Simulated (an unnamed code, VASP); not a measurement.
# Cross-check of BN between VASP and the unnamed code, part 2 of 3

One calculation is typed for both programs; each brings its own data sets. How far apart do they land? The cell is taken from a series of runs on this material, whose earlier steps may have relaxed, scaled, displaced or heated it; both programs get it as it stands.

VASP 6.6.1 and the unnamed code.

So far: Set-up; VASP: zone-centre phonons, PBE, pair 1.

### 3. The unnamed code: zone-centre phonons, PBE, pair 1

Level of this step: the unnamed code beside VASP: Kohn-Sham DFT, plane waves, PBE (unnamed code).

The unnamed code runs on its PAW soft_1 files.

The same cell, functional and mesh now go to the unnamed code, which takes its cutoff from its data sets.

Contents of input.yaml:

```yaml
crystal:
  lattice:
    - [0.0562170745, 1.7957781916, 1.7957781916]
    - [1.7957781916, 0.0562170745, 1.7957781916]
    - [1.7957781916, 1.7957781916, 0.0562170745]
  atoms:
    - { symbol: B, position: [0.0005404182, 0.0005404182, 0.0005404182] }
    - { symbol: "N", position: [0.2494595818, 0.2494595818, 0.2494595818] }
kpoints:
  mp_grid: { grid: [12, 12, 12] }
hamiltonian:
  xc: pbe
  pseudopotentials: { kind: paw, paw: { folder: soft_1 } }
scf:
  occupations: { method: fixed }
output:
  eigenvalues: true
phonons:
  method: dfpt
  dielectric: true
  rigid_motions: translations
```

Launch:

```console
> dft run input.yaml --threads 4 --pin off --max-ram 10240MiB --backend cpu --events-out ev --progress --plain --runs-dir out
```

Numbers of over 12 decimals in the logs are rounded to 6 here.

Output:

```text
Engine: dft, x86_64-unknown-linux-gnu
Pseudopotentials: kind: paw
Pseudopotential: B, paw, valence charge 3, recommended cutoff 420 eV (normal), soft_1/B.paw
Pseudopotential: N, paw, valence charge 5, recommended cutoff 420 eV (normal), soft_1/N.paw
Functional definition: PBE
  parameter kappa = 0.804
  parameter beta = 0.066725
  exchange = pbe_x(kappa = kappa, mu = beta*pi^2/3)
  correlation = pbe_c(beta = beta)
Crystal: 2 atoms, lattice volume = 11.038 Å³
Basis set: ecut = 420 eV, 211 PW (Γ), exchange–correlation on 36×36×36 points (8 copies of the dense FFT grid, shifted against one another)
Bands: 8, of which v1, the nominal top of the filled ones, is band 4 counted from 1 (3 counted from 0)
Symmetry: 6 space group operations
k-points: 476 of 1728 (irreducible under 2 space group operations, time reversal used)
Non-local potential: B, projectors of the file, l = 0: 2, l = 1: 2, l = 2: 1
Non-local potential: N, projectors of the file, l = 0: 2, l = 1: 2, l = 2: 1
PAW form: soft (Blöchl's): semilocal exchange-correlation on the pseudo side does not see the compensation charge
PAW one-centre angular grid: B, 110 points (default); XC on 64 Gauss nodes
PAW one-centre angular grid: N, 110 points (default); XC on 64 Gauss nodes
Initial density: superposition of atomic densities (chi_scale 0.1, normalization cell, long waves kept (reshape's long-wave potential 0.00 eV rms))
Initial wavefunctions: pseudopotential atomic-orbital guess
Functional: x = pbe(κ = 0.804, μ = 0.219515), c = pbe(β = 0.066725)
SCF iter   1: F=—  HF=-542.916742 eV  |F-HF|=—  |Δ(HF+E_count)|=         —  Δρ=1.62e-1  dr2=2.27e0  ethr=3.10e-3  ⟨swp⟩=3.9  Hψ=21553  notcnv=0  defer=821
preconditioner: auto → none  [insulator: Δε(μ)=5.801 eV  Ē_g=21.333 eV  n_scr=0 (ndim 8)  ℏωp=31.6 eV  f_vac=0.000  ε∞_Penn≈3.2]
SCF iter   2: F=—  HF=-542.202413 eV  |F-HF|=—  |Δ(HF+E_count)|=   7.14e-1  Δρ=6.68e-2  dr2=2.66e-1  ethr=3.10e-3  ⟨swp⟩=2.0  Hψ=11262  notcnv=0  defer=89
SCF iter   3: F=—  HF=-542.148392 eV  |F-HF|=—  |Δ(HF+E_count)|=   5.40e-2  Δρ=2.40e-2  dr2=3.67e-2  ethr=3.10e-3  ⟨swp⟩=2.9  Hψ=6022  notcnv=0  defer=873
SCF iter   4: F=—  HF=-542.145108 eV  |F-HF|=—  |Δ(HF+E_count)|=   3.28e-3  Δρ=3.12e-3  dr2=3.58e-4  ethr=4.59e-4  ⟨swp⟩=3.0  Hψ=6672  notcnv=0  defer=944
SCF iter   5: F=—  HF=-542.145262 eV  |F-HF|=—  |Δ(HF+E_count)|=   1.54e-4  Δρ=2.61e-4  dr2=3.21e-6  ethr=4.48e-6  ⟨swp⟩=3.0  Hψ=6242  notcnv=0  defer=945
SCF iter   6: F=—  HF=-542.145262 eV  |F-HF|=—  |Δ(HF+E_count)|=   2.75e-7  Δρ=2.03e-5  dr2=1.08e-8  ethr=4.01e-8  ⟨swp⟩=2.5  Hψ=5774  notcnv=0  defer=35
SCF iter   7: F=—  HF=-542.145262 eV  |F-HF|=—  |Δ(HF+E_count)|=   4.22e-7  Δρ=2.69e-6  dr2=4.23e-10  ethr=1.34e-10  ⟨swp⟩=2.1  Hψ=5545  notcnv=0  defer=6
SCF iter   8: F=-542.145262 eV  HF=-542.145262 eV  |F-HF|=9.09e-13  |Δ(HF+E_count)|=  2.16e-10  Δρ=1.14e-7  dr2=7.63e-13  ethr=1.25e-12  ⟨swp⟩=6.7  Hψ=19769  notcnv=0
SCF 1 converged in 8 iterations: F = -542.145262 eV  dr2 = 7.63e-13
  greatest PAW one-centre occupation: 0.796 electrons in one spin orbital (limit 2), on the N atom at site 1 (counted from 0), in its partial waves of l = 0
NSCF: frozen V_eff on 5 k-points
DFPT response loops at Γ: preconditioner auto → none (the input reference at scf.mixing.eps_inf says where Resta's filter doesn't serve); β = 0.50; Broyden in place of MSR1
SCF converged after 8 iterations
Free energy (F): -542.145262 eV
Harris-Foulkes:  -542.145262 eV  (|F-HF|=9.09e-13)
Internal energy: -542.145262 eV  (E = F + TS)
E sigma→0 (E₀):  -542.145262 eV
Fermi energy:    12.418198 eV
--- Per-component energies (eV) ---
  E_band       = 32.546190
  E_kinetic    = 187.817093
  E_local      = -152.143229  (includes V_loc(G=0)·N_el)
  E_nonlocal   = 42.521031
  E_hartree    = 47.414383
  E_xc         = -94.234208
  E_vxc        = -116.609522  (∫ρ·V_xc dr)
  E_paw        = -207.104576  (= ΣΔE_a)
  E_vpaw       = -23.868908  (= ΣTr[D̂ρ^β])
  E_aug_tail   = 0.000966  (compensation charges beyond the density's cutoff)
  E_ewald      = -366.416723
  E_smearing   = -0.000000  (= −TS)
  E_closure    = -0.000000  (closes the sum)
  Σ components = -542.145262   (vs F -542.145262, Δ=0.00e0)
--- Band table (eV; the first three rows and the last of 476) ---
  k-point 0: bands = ["-8.7385", "12.0258", "12.4182", "12.4182", "20.2541", "21.8697", "21.8697", "24.1296"]
  k-point 1: bands = ["-8.5557", "11.4295", "11.8977", "12.2026", "20.5320", "22.0952", "22.1704", "24.6928"]
  k-point 2: bands = ["-8.0131", "9.2853", "11.4067", "11.6805", "21.1696", "22.5481", "22.8475", "25.9345"]
  k-point 475: bands = ["-4.6161", "0.8227", "10.6257", "10.6257", "23.7761", "23.7761", "24.2487", "28.1268"]
--- Phonons (Γ-DFPT): 2 representative perturbations + reference, on 476 of 1728 k-points (Σ response iterations 6) ---
  k mesh reduced under 2 symmetry operations, with k and −k counted as one. Each operation leaves every solved perturbation unchanged. A smaller set is not considered because the run solves the response to a homogeneous field
  ASR residual: 2.056e-5 → 0.000e0 eV/Å²; symmetrization residual: 6.600e-7 eV/Å²
  ASR residual per site (eV/Å²): 1.52e-5 2.06e-5
  Γ frequencies (cm⁻¹): 0.00 0.00 0.00 1042.78 1163.08 1163.08
  ε∞ (high-frequency dielectric tensor):
        4.565004     0.094635     0.094635
        0.094635     4.565004     0.094635
        0.094635     0.094635     4.565004
  ε⁰ (static dielectric tensor: ions relaxed, cell fixed):
        6.647424     0.321487     0.321487
        0.321487     6.647424     0.321487
        0.321487     0.321487     6.647424
  ε⁰ − ε∞ (ionic part):
        2.082420     0.226852     0.226852
        0.226852     2.082420     0.226852
        0.226852     0.226852     2.082420
  softest optical mode at Γ: 1042.78 cm⁻¹; the repairs (sum rule, projections) moved no ω² at Γ by more than (0.75 cm⁻¹)²
  Born effective charges Z* (e; rows j = field, columns β = displacement):
    site 0:
         1.88330    0.02975    0.02975
         0.02975    1.88330    0.02975
         0.02975    0.02975    1.88330
    site 1:
        -1.88330   -0.02975   -0.02975
        -0.02975   -1.88330   -0.02975
        -0.02975   -0.02975   -1.88330
  Z* charge neutrality: 4.839e-6 e pre-enforcement
  k-mesh period / interband length: 30.5 Å / 1.38 Å = 22.15 at k = (0.0000, 0.0000, 0.0000), direct gap 7.836 eV — 14 or more, which is no proof of convergence
  optical modes at Γ without the LO–TO term, one row a degenerate level:
      ω (cm⁻¹)  modes    IR ((D/Å)²/amu)
       1042.78      1            14.2725
       1163.08      2            25.9823
  optical modes at Γ + LO–TO along q̂ = [1.0000, 0.0000, 0.0000]:
      ω (cm⁻¹)  modes    IR ((D/Å)²/amu)
       1075.82      1            14.0297
       1163.08      1            12.9911
       1360.40      1            13.2339
  optical modes at Γ + LO–TO along q̂ = [0.0000, 1.0000, 0.0000]:
      ω (cm⁻¹)  modes    IR ((D/Å)²/amu)
       1075.82      1            14.0297
       1163.08      1            12.9911
       1360.40      1            13.2339
  optical modes at Γ + LO–TO along q̂ = [0.0000, 0.0000, 1.0000]:
      ω (cm⁻¹)  modes    IR ((D/Å)²/amu)
       1075.82      1            14.0297
       1163.08      1            12.9911
       1360.40      1            13.2339
```

Elapsed: 13 s, on 4 threads of Intel Xeon at 2.50GHz (Skylake/Cascade Lake), shared host; peak memory 0.45 GiB.

In the SCF lines HF is the Harris–Foulkes energy and dr2 the Hartree energy of the density residual, in eV; the loop may stop once dr2 is under the threshold and the program's other checks hold. Hψ counts applications of the Hamiltonian.

### 4. Differences

Known differences besides the potentials themselves: fixed occupations in the unnamed code, narrow Gaussian smearing in VASP; the cutoff is 420 eV in the unnamed code and 600 eV in VASP. Total energies have different zeros and are not compared.

Compared:

| quantity | unnamed code | VASP | difference |
| --- | --- | --- | --- |
| ε∞ xx | 4.57 | 4.56 | +0.00 % |
| ε∞ yy | 4.57 | 4.56 | +0.00 % |
| ε∞ zz | 4.57 | 4.56 | +0.00 % |
| Born charge of B1 (mean of the diagonal) (e) | 1.88 | 1.88 | 0.00 |
| Born charge of N2 (mean of the diagonal) (e) | -1.88 | -1.88 | 0.00 |
| optical mode 1 (cm⁻¹) | 1042.8 | 1046.8 | -0.38 % |
| optical mode 2 to 3 (cm⁻¹) | 1163.1 | 1166.6 | -0.30 % |

Modes are paired by rising frequency, not by their patterns, so a pair may set unlike modes beside each other; they are those without the splitting of longitudinal modes.

### 5. The unnamed code: zone-centre phonons, PBE, pair 2

Second derivatives magnify differences that forces hide, and they need a tight electronic threshold. The cell compared in this pair holds 11.25 Å³, against 11.04 Å³ for the pair before.

The cell is taken from a series of runs on this material, whose earlier steps may have relaxed, scaled, displaced or heated it; both programs get it as it stands.

input.yaml, the sections that differ from step 3:

```yaml
crystal:
  lattice:
    - [0.0421375021, 1.7998190475, 1.7998190475]
    - [1.7998190475, 0.0421375021, 1.7998190475]
    - [1.7998190475, 1.7998190475, 0.0421375021]
  atoms:
    - { symbol: B, position: [0.0003426058, 0.0003426058, 0.0003426058] }
    - { symbol: "N", position: [0.2496573942, 0.2496573942, 0.2496573942] }
# kpoints, hamiltonian, scf, output, phonons: as in step 3
```

Output:

```text
[...]
Crystal: 2 atoms, lattice volume = 11.251 Å³
Basis set: ecut = 420 eV, 211 PW (Γ), exchange–correlation on 36×36×36 points (8 copies of the dense FFT grid, shifted against one another)
Bands: 8, of which v1, the nominal top of the filled ones, is band 4 counted from 1 (3 counted from 0)
Symmetry: 6 space group operations
k-points: 476 of 1728 (irreducible under 2 space group operations, time reversal used)
[...]
optical modes at Γ + LO–TO along q̂ = [1.0000, 0.0000, 0.0000]:
      ω (cm⁻¹)  modes    IR ((D/Å)²/amu)
[...]
optical modes at Γ + LO–TO along q̂ = [0.0000, 1.0000, 0.0000]:
      ω (cm⁻¹)  modes    IR ((D/Å)²/amu)
[...]
1333.64      1            13.4018
  optical modes at Γ + LO–TO along q̂ = [0.0000, 0.0000, 1.0000]:
      ω (cm⁻¹)  modes    IR ((D/Å)²/amu)
       1062.48      1            13.9507
       1128.69      1            13.1940
       1333.64      1            13.4018
[key lines of the parts left out:]
SCF converged after 8 iterations
Free energy (F): -542.206188 eV
Fermi energy:    12.052543 eV
```

Run time: 12 s. Hardware: 4 threads of Intel Xeon at 2.50GHz (Skylake/Cascade Lake), shared host; peak memory 0.46 GiB.

### 6. VASP: zone-centre phonons, PBE, pair 2

The same cell, functional and mesh now go to VASP, with its own data sets.

Contents of INCAR:

```
SYSTEM = BN
PREC = Accurate
ENCUT = 600
EDIFF = 1E-08
NELM = 120
ISMEAR = 0
SIGMA = 0.01
LREAL = .FALSE.
ALGO = Normal
GGA = PE
NBANDS = 10
LORBIT = 11
LWAVE = .FALSE.
LCHARG = .FALSE.
ISIF = 2
IBRION = 8
LEPSILON = .TRUE.
LASPH = .TRUE.
GGA_COMPAT = .FALSE.
EFERMI = MIDGAP
KPAR = 2
```

Contents of POSCAR:

```
BN
1.0
    0.0421375021      1.7998190475      1.7998190475
    1.7998190475      0.0421375021      1.7998190475
    1.7998190475      1.7998190475      0.0421375021
B N
1 1
Direct
    0.0003426058      0.0003426058      0.0003426058
    0.2496573942      0.2496573942      0.2496573942
```

Contents of KPOINTS:

```
Automatic mesh
0
Gamma
12 12 12
0 0 0
```

PAW data sets: B and N (PBE family, release 64).

Launch:

```console
> mpirun -np 2 vasp_std
```

Output:

```text
[... set-up lines as in an earlier step ...]
 entering main loop
       N       E                     dE             d eps       ncg     rms          rms(c)
DAV:   1     0.154745154595E+02    0.15475E+02   -0.56499E+03  3876   0.900E+02
DAV:   2    -0.178170719161E+02   -0.33292E+02   -0.32190E+02  4528   0.200E+02
DAV:   3    -0.184285766317E+02   -0.61150E+00   -0.61054E+00  4482   0.235E+01
DAV:   4    -0.184293703833E+02   -0.79375E-03   -0.79372E-03  4218   0.904E-01
[...]
DAV:  13    -0.173772468603E+02   -0.26871E-07   -0.38719E-08  4284   0.201E-03    0.269E-04
DAV:  14    -0.173772468726E+02   -0.12315E-07   -0.26522E-09  2412   0.478E-04    0.115E-04
DAV:  15    -0.173772468733E+02   -0.70918E-09   -0.16590E-10  2132   0.193E-04
   1 F= -.17377247E+02 E0= -.17377247E+02  d E =0.000000E+00
 Linear response reoptimize wavefunctions to high precision
DAV:   1    -0.173772468730E+02    0.23806E-09   -0.15060E-11  2466   0.353E-05
DAV:   2    -0.173772468730E+02    0.89813E-11   -0.30211E-13  2062   0.698E-06
 Linear response G [H, r] |phi>, progress :
  Direction:   1
[...]
RMM:  11    -0.369289945294E-01   -0.12973E-08   -0.30351E-07 13533   0.443E-06    0.654E-08
 first order change of Fermi-energy  -0.11776E+00
 force on displaced ion       1 direction 1 : -27.279   1.503   1.503
 Born effective charge ion    1 direction 1 :   1.888   0.022   0.022
 Linear response progress:
  Degree of freedom:   2/  2
       N       E                     dE             d eps       ncg     rms          rms(c)
RMM:   1    -0.233392923901E+00   -0.23339E+00    0.12130E-01 19969   0.337E+00
RMM:   2    -0.228198835703E+00    0.51941E-02   -0.25771E-03 14560   0.544E-01    0.235E-01
RMM:   3    -0.229334674092E+00   -0.11358E-02   -0.45150E-04 14232   0.169E-01    0.127E-01
RMM:   4    -0.231618048432E+00   -0.22834E-02   -0.41803E-04 13837   0.169E-01    0.254E-02
[...]
RMM:  10    -0.231714488520E+00    0.33136E-07    0.32402E-07 16409   0.125E-05    0.169E-06
RMM:  11    -0.231714494620E+00   -0.61002E-08    0.32429E-07 14504   0.762E-06    0.241E-07
RMM:  12    -0.231714497953E+00   -0.33330E-08    0.32431E-07  9103   0.596E-06    0.582E-08
 first order change of Fermi-energy   0.11834E+00
 force on displaced ion       2 direction 1 : -27.274   1.499   1.499
 Born effective charge ion    2 direction 1 :  -1.887  -0.022  -0.022
 Born effective charges drift removed
 Linear response finished
```

Parts of OUTCAR (step 6):

```text
  Total        1.6829059      1.6829059      1.6829059     -0.8339051     -0.8339051     -0.8339051
  in kB      239.6496803    239.6496803    239.6496803   -118.7500111   -118.7500111   -118.7500111
  external PRESSURE =     239.6496803 kB  Pullay stress =       0.0000000 kB

 POSITION                                       TOTAL-FORCE (eV/Angst)
 -----------------------------------------------------------------------------------
      0.00125      0.00125      0.00125         0.006074      0.006074      0.006074
      0.90920      0.90920      0.90920        -0.006074     -0.006074     -0.006074
 -----------------------------------------------------------------------------------
    total drift:                                0.000022      0.000022      0.000022

 MACROSCOPIC STATIC DIELECTRIC TENSOR (including local field effects in DFT)
 ------------------------------------------------------
           4.572052     0.071450     0.071450
           0.071450     4.572052     0.071450
           0.071450     0.071450     4.572052
 ------------------------------------------------------

 MACROSCOPIC STATIC DIELECTRIC TENSOR IONIC CONTRIBUTION
 ------------------------------------------------------
           2.120529     0.175865     0.175865
           0.175865     2.120529     0.175865
           0.175865     0.175865     2.120529
 ------------------------------------------------------

[... 1 part as in an earlier step ...]

[... 1 further part left out ...]
```

### 7. Comparison

Compared:

| quantity | unnamed code | VASP | difference |
| --- | --- | --- | --- |
| ε∞ xx | 4.57 | 4.57 | +0.01 % |
| ε∞ yy | 4.57 | 4.57 | +0.01 % |
| ε∞ zz | 4.57 | 4.57 | +0.01 % |
| Born charge of B1 (mean of the diagonal) (e) | 1.89 | 1.89 | 0.00 |
| Born charge of N2 (mean of the diagonal) (e) | -1.89 | -1.89 | 0.00 |
| optical mode 1 (cm⁻¹) | 1036.0 | 1040.2 | -0.41 % |
| optical mode 2 to 3 (cm⁻¹) | 1128.7 | 1132.6 | -0.35 % |

Modes are paired by rising frequency, not by their patterns, so a pair may set unlike modes beside each other; they are those without the splitting of longitudinal modes.

(Continued in part 3 of 3.)

[Lines on the potential files, build, host, timing and source positions are cut from VASP's logs without a mark.]

[Logs are printed without paths, hosts, clocks, repeated set-up lines and the standing remarks that a program may print on its own settings, such as how far it seeks lower states.]

[Hosts, paths, dates, database ids (printed as entryN), source tags and the programs' standing remarks are cut or masked in the printed files.]

[VASP runs that did not converge can be left out without a line of their own.]
